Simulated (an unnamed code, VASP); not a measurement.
# Rb2MnF6 in two plane-wave programs, part 2 of 2

Wanted: the spread between two codes on one cell, functional and k mesh.

VASP 6.6.1 and the unnamed code.

So far. Step 2 (unnamed code: single point, PBEsol, DFT+U): The run ends at a pressure of 8.60 GPa, with forces up to 2.4 eV/Å.

**3. VASP: single point, PBEsol, DFT+U**

Level of this step: PBEsol, DFT+U (Mn d 4 eV), no spin polarisation; plane waves and PAW (Rb_pv, Mn, F) (VASP).

The same cell, functional, mesh and smearing now go to VASP, with its own data sets and cutoff.

Lines of VASP's logs that name or quote its potential files are left out.

INCAR reads:

```
SYSTEM = Rb2MnF6
PREC = Normal
ENCUT = 480
EDIFF = 1E-06
NELM = 150
ISMEAR = 0
SIGMA = 0.05
LREAL = .FALSE.
ALGO = Normal
GGA = PS
NBANDS = 40
LDAU = .TRUE.
LDAUTYPE = 2
LDAUL = -1 2 -1
LDAUU = 0 4 0
LDAUJ = 0 0 0
LDAUPRINT = 1
LASPH = .TRUE.
LMAXMIX = 4
LORBIT = 11
LWAVE = .FALSE.
LCHARG = .FALSE.
KPAR = 2
AMIX = 0.2
BMIX = 1E-04
AMIX_MAG = 0.8
BMIX_MAG = 1E-04
```

POSCAR reads:

```
Rb2MnF6
1.0
    0.0000000000      4.2150000000      4.2150000000
    4.2150000000      0.0000000000      4.2150000000
    4.2150000000      4.2150000000      0.0000000000
Rb Mn F
2 1 6
Direct
    0.7500000000      0.7500000000      0.7500000000
    0.2500000000      0.2500000000      0.2500000000
    0.0000000000      0.0000000000      0.0000000000
    0.7950000000      0.7950000000      0.2050000000
    0.2050000000      0.2050000000      0.7950000000
    0.7950000000      0.2050000000      0.7950000000
    0.2050000000      0.7950000000      0.7950000000
    0.2050000000      0.7950000000      0.2050000000
    0.7950000000      0.2050000000      0.2050000000
```

KPOINTS reads:

```
Automatic mesh
0
Gamma
4 4 4
0 0 0
```

The projector-augmented-wave data sets are Rb_pv, Mn and F (PBE family, release 64).

The run is started by

```console
$ mpirun -np 2 vasp_std
```

Numbers of over 12 decimals in the logs are rounded to 6 here.

What it wrote:

```text
[banner, memory and clock lines left out]
running    2 mpi-ranks, on    1 nodes
 distrk:  each k-point on    1 cores,    2 groups
 distr:  one band on    1 cores,    1 groups

 POSCAR found type information on POSCAR RbMnF
 POSCAR found :  3 types and       9 ions
|                                                                             |
|               ----> ADVICE to this user running VASP <----                  |
|                                                                             |
|     You enforced a specific xc type in the INCAR file but a different       |
|     [... a line on the potential file left out ...]
|     I HOPE YOU KNOW WHAT YOU ARE DOING!                                     |
|                                                                             |

 LDA part: xc-table for (Slater+PW92), standard interpolation
 POSCAR, INCAR and KPOINTS ok, starting setup
 FFT: planning ... GRIDC
 FFT: planning ... GRID_SOFT
 FFT: planning ... GRID
 WAVECAR not read
 entering main loop
       N       E                     dE             d eps       ncg     rms          rms(c)
DAV:   1     0.687053870109E+03    0.68705E+03   -0.27905E+04   640   0.142E+03
DAV:   2     0.371450864482E+02   -0.64991E+03   -0.62133E+03   824   0.395E+02
DAV:   3    -0.453890609711E+02   -0.82534E+02   -0.81260E+02   776   0.150E+02
DAV:   4    -0.484069078831E+02   -0.30178E+01   -0.29994E+01   832   0.326E+01
DAV:   5    -0.484731528133E+02   -0.66245E-01   -0.66196E-01   784   0.428E+00    0.421E+01
DAV:   6    -0.406619459182E+02    0.78112E+01   -0.12389E+01   864   0.400E+01    0.245E+01
DAV:   7    -0.403265007403E+02    0.33545E+00   -0.33594E+00   976   0.157E+01    0.164E+01
DAV:   8    -0.411939121397E+02   -0.86741E+00   -0.29247E+00   696   0.311E+01    0.962E+00
DAV:   9    -0.404815209001E+02    0.71239E+00   -0.29585E+00   712   0.279E+01    0.494E+00
DAV:  10    -0.402028709104E+02    0.27865E+00   -0.49368E-01   720   0.132E+01    0.950E-01
DAV:  11    -0.402019207512E+02    0.95016E-03   -0.76102E-02   776   0.159E+00    0.451E-01
DAV:  12    -0.402007957168E+02    0.11250E-02   -0.63452E-03   992   0.855E-01    0.209E-01
DAV:  13    -0.402003485537E+02    0.44716E-03   -0.15397E-03   920   0.367E-01    0.853E-02
DAV:  14    -0.402003120126E+02    0.36541E-04   -0.20442E-04   920   0.834E-02    0.713E-02
DAV:  15    -0.402002880391E+02    0.23973E-04   -0.23656E-05   784   0.282E-02    0.529E-02
DAV:  16    -0.402002682757E+02    0.19763E-04   -0.13414E-04   760   0.640E-02    0.980E-03
DAV:  17    -0.402002697574E+02   -0.14817E-05   -0.57014E-06   816   0.238E-02    0.816E-03
DAV:  18    -0.402002689051E+02    0.85224E-06   -0.10930E-06   520   0.171E-02
   1 F= -.40200269E+02 E0= -.40171632E+02  d E =-.572729E-01
```

From OUTCAR (step 3):

```text
ion  position               nearest neighbor table
   1  0.750  0.750  0.750-   4 3.00   6 3.00   7 3.00   4 3.00   8 3.00   9 3.00   5 3.00   6 3.00
                             9 3.00   5 3.00   7 3.00   8 3.00   3 3.65   3 3.65   3 3.65   3 3.65
   2  0.250  0.250  0.250-   4 3.00   6 3.00   9 3.00   4 3.00   7 3.00   8 3.00   5 3.00   6 3.00
                             7 3.00   5 3.00   8 3.00   9 3.00   3 3.65   3 3.65   3 3.65   3 3.65
   3  0.000  0.000  0.000-   4 1.73   5 1.73   6 1.73   7 1.73   8 1.73   9 1.73   1 3.65   1 3.65
                             1 3.65   2 3.65   1 3.65   2 3.65   2 3.65   2 3.65
   4  0.795  0.795  0.205-   3 1.73   1 3.00   1 3.00   2 3.00   2 3.00
   5  0.205  0.205  0.795-   3 1.73   1 3.00   2 3.00   1 3.00   2 3.00
   6  0.795  0.205  0.795-   3 1.73   1 3.00   1 3.00   2 3.00   2 3.00
   7  0.205  0.795  0.795-   3 1.73   1 3.00   1 3.00   2 3.00   2 3.00
   8  0.205  0.795  0.205-   3 1.73   1 3.00   2 3.00   1 3.00   2 3.00
   9  0.795  0.205  0.205-   3 1.73   1 3.00   2 3.00   1 3.00   2 3.00

  LATTYP: Found a face centered cubic cell.
 ALAT       =     8.4300000000

 Subroutine GETGRP returns: Found 48 space group operations
 (whereof 48 operations were pure point group operations)

The static configuration has the point symmetry O_h .

 Found      8 irreducible k-points:

   k-points           NKPTS =      8   k-points in BZ     NKDIM =      8   number of bands    NBANDS=     40

   dimension x,y,z NGX =    32 NGY =   32 NGZ =   32
   dimension x,y,z NGXF=    64 NGYF=   64 NGZF=   64

   ENCUT  =  480.0 eV  35.28 Ry    5.94 a.u.  10.65 10.65 10.65*2*pi/ulx,y,z

   NELECT =      63.0000    total number of electrons

 k-points in reciprocal lattice and weights: Automatic mesh
   0.00000000  0.00000000  0.00000000       0.016
   0.25000000  0.00000000  0.00000000       0.125
   0.50000000  0.00000000  0.00000000       0.062
   0.25000000  0.25000000  0.00000000       0.094
   0.50000000  0.25000000  0.00000000       0.375
  -0.25000000  0.25000000  0.00000000       0.188
   0.50000000  0.50000000  0.00000000       0.047
  -0.25000000  0.50000000  0.25000000       0.094

atom =   3  type =  2  l = 2

 onsite density matrix

spin component  1

  0.6005  0.0000 -0.0000  0.0000 -0.0000
  0.0000  0.6005  0.0000 -0.0000  0.0000
 -0.0000  0.0000  0.3920  0.0000  0.0000
  0.0000 -0.0000  0.0000  0.6005 -0.0000
 -0.0000  0.0000  0.0000 -0.0000  0.3920

spin component  2

 occupancies and eigenvectors

  o =  0.3920  v =  0.0000  0.0000  1.0000  0.0000 -0.0033  0.0000  0.0000  0.0000  0.0000  0.0000      0.0000  0.0000  0.0000  0.0000  0.0000  0.0000  0.0000  0.0000  0.0000  0.0000
  o =  0.3920  v =  0.0000  0.0000  0.0000  0.0000  0.0000  0.0000  0.0000  1.0000  0.0000 -0.0033      0.0000  0.0000  0.0000  0.0000  0.0000  0.0000  0.0000  0.0000  0.0000  0.0000
  o =  0.3920  v =  0.0000  0.0000  0.0033  0.0000  1.0000  0.0000  0.0000  0.0000  0.0000  0.0000      0.0000  0.0000  0.0000  0.0000  0.0000  0.0000  0.0000  0.0000  0.0000  0.0000
  o =  0.3920  v =  0.0000  0.0000  0.0000  0.0000  0.0000  0.0000  0.0000  0.0033  0.0000  1.0000      0.0000  0.0000  0.0000  0.0000  0.0000  0.0000  0.0000  0.0000  0.0000  0.0000
  o =  0.6005  v =  0.0000  0.0000  0.0000  0.0000  0.0000  0.0000  0.5504 -0.0000 -0.8349 -0.0000      0.0000  0.0000  0.0000  0.0000  0.0000  0.0000  0.0000  0.0000  0.0000  0.0000
  o =  0.6005  v =  0.0000  0.5504 -0.0000 -0.8349 -0.0000  0.0000  0.0000  0.0000  0.0000  0.0000      0.0000  0.0000  0.0000  0.0000  0.0000  0.0000  0.0000  0.0000  0.0000  0.0000
  o =  0.6005  v =  0.0000  0.0000  0.0000  0.0000  0.0000  0.0000  0.8349 -0.0000  0.5504  0.0000      0.0000  0.0000  0.0000  0.0000  0.0000  0.0000  0.0000  0.0000  0.0000  0.0000
  o =  0.6005  v =  0.0000  0.8349 -0.0000  0.5504  0.0000  0.0000  0.0000  0.0000  0.0000  0.0000      0.0000  0.0000  0.0000  0.0000  0.0000  0.0000  0.0000  0.0000  0.0000  0.0000
  o =  0.6005  v =  1.0000  0.0000  0.0000  0.0000  0.0000  0.0000  0.0000  0.0000  0.0000  0.0000      0.0000  0.0000  0.0000  0.0000  0.0000  0.0000  0.0000  0.0000  0.0000  0.0000
  o =  0.6005  v =  0.0000  0.0000  0.0000  0.0000  0.0000  1.0000  0.0000  0.0000  0.0000  0.0000      0.0000  0.0000  0.0000  0.0000  0.0000  0.0000  0.0000  0.0000  0.0000  0.0000

 average (electrostatic) potential at core
       1 -14.0916       2 -14.0916       3 -52.2266       4 -80.6235       5 -80.6235
       6 -80.6235       7 -80.6235       8 -80.6235       9 -80.6235

 E-fermi :  -1.4809

 k-point     1 :       0.0000    0.0000    0.0000
  band No.  band energies     occupation
    ...
     29      -4.4891      2.00000
     30      -4.4890      2.00000
     31      -1.4842      1.07553
     32      -1.4842      1.07451
     33      -1.4842      1.07425
     34       2.1692      0.00000
     35       2.1692      0.00000
     36       3.2274      0.00000
     37       5.4041      0.00000
     38       5.4041      0.00000
    ...

 k-point     2 :       0.2500    0.0000    0.0000
  band No.  band energies     occupation
    ...
     29      -4.5338      2.00000
     30      -4.5201      2.00000
     31      -1.5042      1.49066
     32      -1.4741      0.84733
     33      -1.4740      0.84647
     34       2.1214      0.00000
     35       2.1214      0.00000
     36       3.8852      0.00000
     37       5.8280      0.00000
     38       5.8280      0.00000
    ...

 k-point     3 :       0.5000    0.0000    0.0000
  band No.  band energies     occupation
    ...
     29      -4.5832      2.00000
     30      -4.5532      2.00000
     31      -1.5251      1.78880
     32      -1.4649      0.65222
     33      -1.4649      0.65141
     34       2.0773      0.00000
     35       2.0773      0.00000
     36       5.0648      0.00000
     37       5.5218      0.00000
     38       6.6772      0.00000
    ...

 k-point     4 :       0.2500    0.2500    0.0000
  band No.  band energies     occupation
    ...
     27      -5.0168      2.00000
     28      -4.5651      2.00000
     29      -4.5650      2.00000
     30      -4.4965      2.00000
     31      -1.5399      1.90522
     32      -1.4552      0.46845
     33      -1.4552      0.46787
     34       1.9974      0.00000
     35       2.1788      0.00000
     36       4.0761      0.00000
    ...

 k-point     5 :       0.5000    0.2500    0.0000
  band No.  band energies     occupation
    ...
     28      -4.6138      2.00000
     29      -4.6051      2.00000
     30      -4.5353      2.00000
     31      -1.5430      1.92129
     32      -1.4631      0.61547
     33      -1.4454      0.31570
     34       1.9276      0.00000
     35       2.1331      0.00000
     36       5.1306      0.00000
     37       5.8977      0.00000
    ...

 k-point     6 :      -0.2500    0.2500    0.0000
  band No.  band energies     occupation
    ...
     29      -4.5695      2.00000
     30      -4.5610      2.00000
     31      -1.5022      1.45354
     32      -1.4867      1.13120
     33      -1.4634      0.62075
     34       2.0421      0.00000
     35       2.0771      0.00000
     36       4.7611      0.00000
     37       6.0195      0.00000
     38       6.4227      0.00000
    ...

  Total        9.0771282      9.0771282      9.0771282      0.0000000      0.0000000     -0.0000000
  in kB       97.1038206     97.1038206     97.1038206      0.0000000      0.0000000     -0.0000000
  external PRESSURE =      97.1038206 kB  Pullay stress =       0.0000000 kB

  energy-cutoff  :      480.00
  volume of cell :      149.77
      direct lattice vectors                 reciprocal lattice vectors
     0.000000000  4.215000000  4.215000000    -0.118623962  0.118623962  0.118623962
     4.215000000  0.000000000  4.215000000     0.118623962 -0.118623962  0.118623962
     4.215000000  4.215000000  0.000000000     0.118623962  0.118623962 -0.118623962

 POSITION                                       TOTAL-FORCE (eV/Angst)
 -----------------------------------------------------------------------------------
      6.32250      6.32250      6.32250         0.000000      0.000000      0.000000
      2.10750      2.10750      2.10750         0.000000     -0.000000     -0.000000
      0.00000      0.00000      0.00000         0.000000     -0.000000     -0.000000
      4.21500      4.21500      6.70185         0.000000     -0.000000     -2.831776
      4.21500      4.21500      1.72815         0.000000     -0.000000      2.831776
      4.21500      6.70185      4.21500         0.000000     -2.831776      0.000000
      6.70185      4.21500      4.21500        -2.831776     -0.000000      0.000000
      4.21500      1.72815      4.21500         0.000000      2.831776      0.000000
      1.72815      4.21500      4.21500         2.831776     -0.000000      0.000000
 -----------------------------------------------------------------------------------
    total drift:                               -0.000000     -0.000000     -0.000000

  FREE ENERGIE OF THE ION-ELECTRON SYSTEM (eV)
  ---------------------------------------------------
  free  energy   TOTEN  =       -40.2002689051 eV

  energy  without entropy=      -40.1429959566  energy(sigma->0) =      -40.17163243

 total charge
# of ion       s       p       d       tot
------------------------------------------
    1        0.040   5.996   0.056   6.092
    2        0.040   5.996   0.056   6.092
    3        0.445   0.810   5.124   6.379
    4        1.747   4.354   0.000   6.101
    5        1.747   4.354   0.000   6.101
    6        1.747   4.354   0.000   6.101
    7        1.747   4.354   0.000   6.101
    8        1.747   4.354   0.000   6.101
    9        1.747   4.354   0.000   6.101
--------------------------------------------------
tot         11.009  38.924   5.237  55.170
```

This run has no spin polarisation, although Mn can carry a moment. Its electron count is odd, so without a moment it is a metal by construction. The k-mesh is coarse for a metal. The PAW data sets were made with PBE, which is usual practice but a small mismatch for other functionals. The data set Mn keeps the semicore shell frozen, which is cheaper and a little less accurate.

**4. Differences**

Known differences besides the PAW data sets themselves: U acts on the PAW sphere in VASP and on atomic orbitals in the unnamed code, so only states and trends compare; the data sets hold 75 valence electrons in the unnamed code (default PAW (the set named soft_2) files) and 63 in VASP; the cutoff is 420 eV in the unnamed code and 480 eV in VASP (PREC = Normal); the unnamed code makes its cores anew for this functional, VASP keeps those of its PBE data sets. Total energies have different zeros and are not compared.

The two programs side by side:

```
      quantity  unnamed  VASP  difference
pressure (GPa)    8.60  9.71       -1.11
```

Forces (eV/Å; atoms numbered as in POSCAR):

| atom | unnamed code x, y, z | VASP x, y, z |
| --- | --- | --- |
| Rb1 | 0.000, 0.000, 0.000 | 0.000, 0.000, 0.000 |
| Rb2 | 0.000, 0.000, 0.000 | 0.000, 0.000, 0.000 |
| Mn3 | 0.000, 0.000, 0.000 | 0.000, 0.000, 0.000 |
| F4 | 0.000, 0.000, -2.422 | 0.000, 0.000, -2.832 |
| F5 | 0.000, 0.000, 2.422 | 0.000, 0.000, 2.832 |
| F6 | 0.000, -2.422, 0.000 | 0.000, -2.832, 0.000 |
| F7 | -2.422, 0.000, 0.000 | -2.832, 0.000, 0.000 |
| F8 | 0.000, 2.422, 0.000 | 0.000, 2.832, 0.000 |
| F9 | 2.422, 0.000, 0.000 | 2.832, 0.000, 0.000 |

The forces differ by 193 meV/Å r.m.s., which is 14.5 % of the r.m.s. force of 1.33 eV/Å (both taken over all components). The unnamed code's pressure holds a Pulay correction of 0.51 GPa; VASP's holds none.

**5. Summary of results**

```json
{
  "r.m.s. force difference (single point, PBEsol, DFT+U)": "14 % of the r.m.s. force"
}
```

The r.m.s. force difference is 14 % of the r.m.s. force (single point, PBEsol, DFT+U), beyond the 3 % picked in this series as the mark of a large difference. How closely two codes agree says nothing of how well the functional describes the real material.

[Lines on the potential files, build, host, timing and source positions are cut from VASP's logs without a mark.]

[Logs are printed without paths, hosts, clocks, repeated set-up lines and the standing remarks that a program may print on its own settings, such as how far it seeks lower states.]

[Hosts, paths, dates, database ids (printed as entryN), source tags and the programs' standing remarks are cut or masked in the printed files.]
